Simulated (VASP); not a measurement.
The system is CuAs2.

```xyz
3
Lattice="-2.1334 2.1334 3.0331 2.1334 -2.1334 3.0331 2.1334 2.1334 -3.0331" Properties=species:S:1:pos:R:3 pbc="T T T"
As    2.1334    0.0000    1.5165
As    0.0000    2.1334    1.5165
Cu    0.0000    0.0000    0.0000
```

The cell comes from a database or a generator and needn't be the stable form of this composition.

```yaml
Program: VASP 6.6.1
Task: relaxation of cell and atoms
Functional: revTPSS
Potentials_or_basis: VASP PAW PBE potentials, release 64 (As, Cu)
Cutoff: 600 eV
k_mesh: 9 × 9 × 9
Occupations: gaussian, width 0.05 eV
Spin: no spin polarisation
```

At the start: pressure -3.1 GPa; volume 18.41 Å³/atom.

Problem. Where does the relaxation end?

Solution. Over 11 steps the energy falls by 9.4 meV/atom and the volume is 17.74 Å³/atom (-3.6 %); space group I4/mmm (No. 139, to 0.05 Å).

Step by step:
| step | energy change (eV) | largest force (eV/Å) | pressure (GPa) | volume (Å³) |
| --- | --- | --- | --- | --- |
| 1 | 0.0000 | 0.0000 | -3.14 | 55.22 |
| 2 | -0.0150 | 0.0000 | 1.76 | 52.39 |
| 3 | -0.0197 | 0.0000 | 0.08 | 53.28 |
| 4 | -0.0197 | 0.0000 | 0.03 | 53.32 |
| 5 | -0.0216 | 0.0000 | -0.01 | 53.29 |
| 6 | -0.0258 | 0.0000 | 0.02 | 53.20 |
| 7 | -0.0279 | 0.0000 | 0.35 | 53.02 |
| 8 | -0.0279 | 0.0000 | 0.32 | 53.04 |
| 9 | -0.0279 | 0.0000 | 0.31 | 53.03 |
| 10 | -0.0272 | 0.0000 | -0.68 | 53.59 |
| 11 | -0.0281 | 0.0000 | 0.01 | 53.21 |

Final structure:
```yaml
crystal:
  lattice:
    - [-2.07429, 2.07429, 3.09154]
    - [2.07429, -2.07429, 3.09154]
    - [2.07429, 2.07429, -3.09154]
  atoms:
    - { symbol: As, position: [0.25000, 0.75000, 0.50000] }
    - { symbol: As, position: [0.75000, 0.25000, 0.50000] }
    - { symbol: Cu, position: [0.00000, 0.00000, 0.00000] }
```

Caveat: the PAW data sets were made with another functional, which shifts forces and pressure a little.

Run time: the revTPSS cell relaxation behind this (3 atoms in its input) took 23 min of wall time on one MPI rank of Intel Xeon Platinum 8488C (Sapphire Rapids). Command: `mpirun -np 1 vasp_std > vasp.out`. The host was shared, so the time is rough.
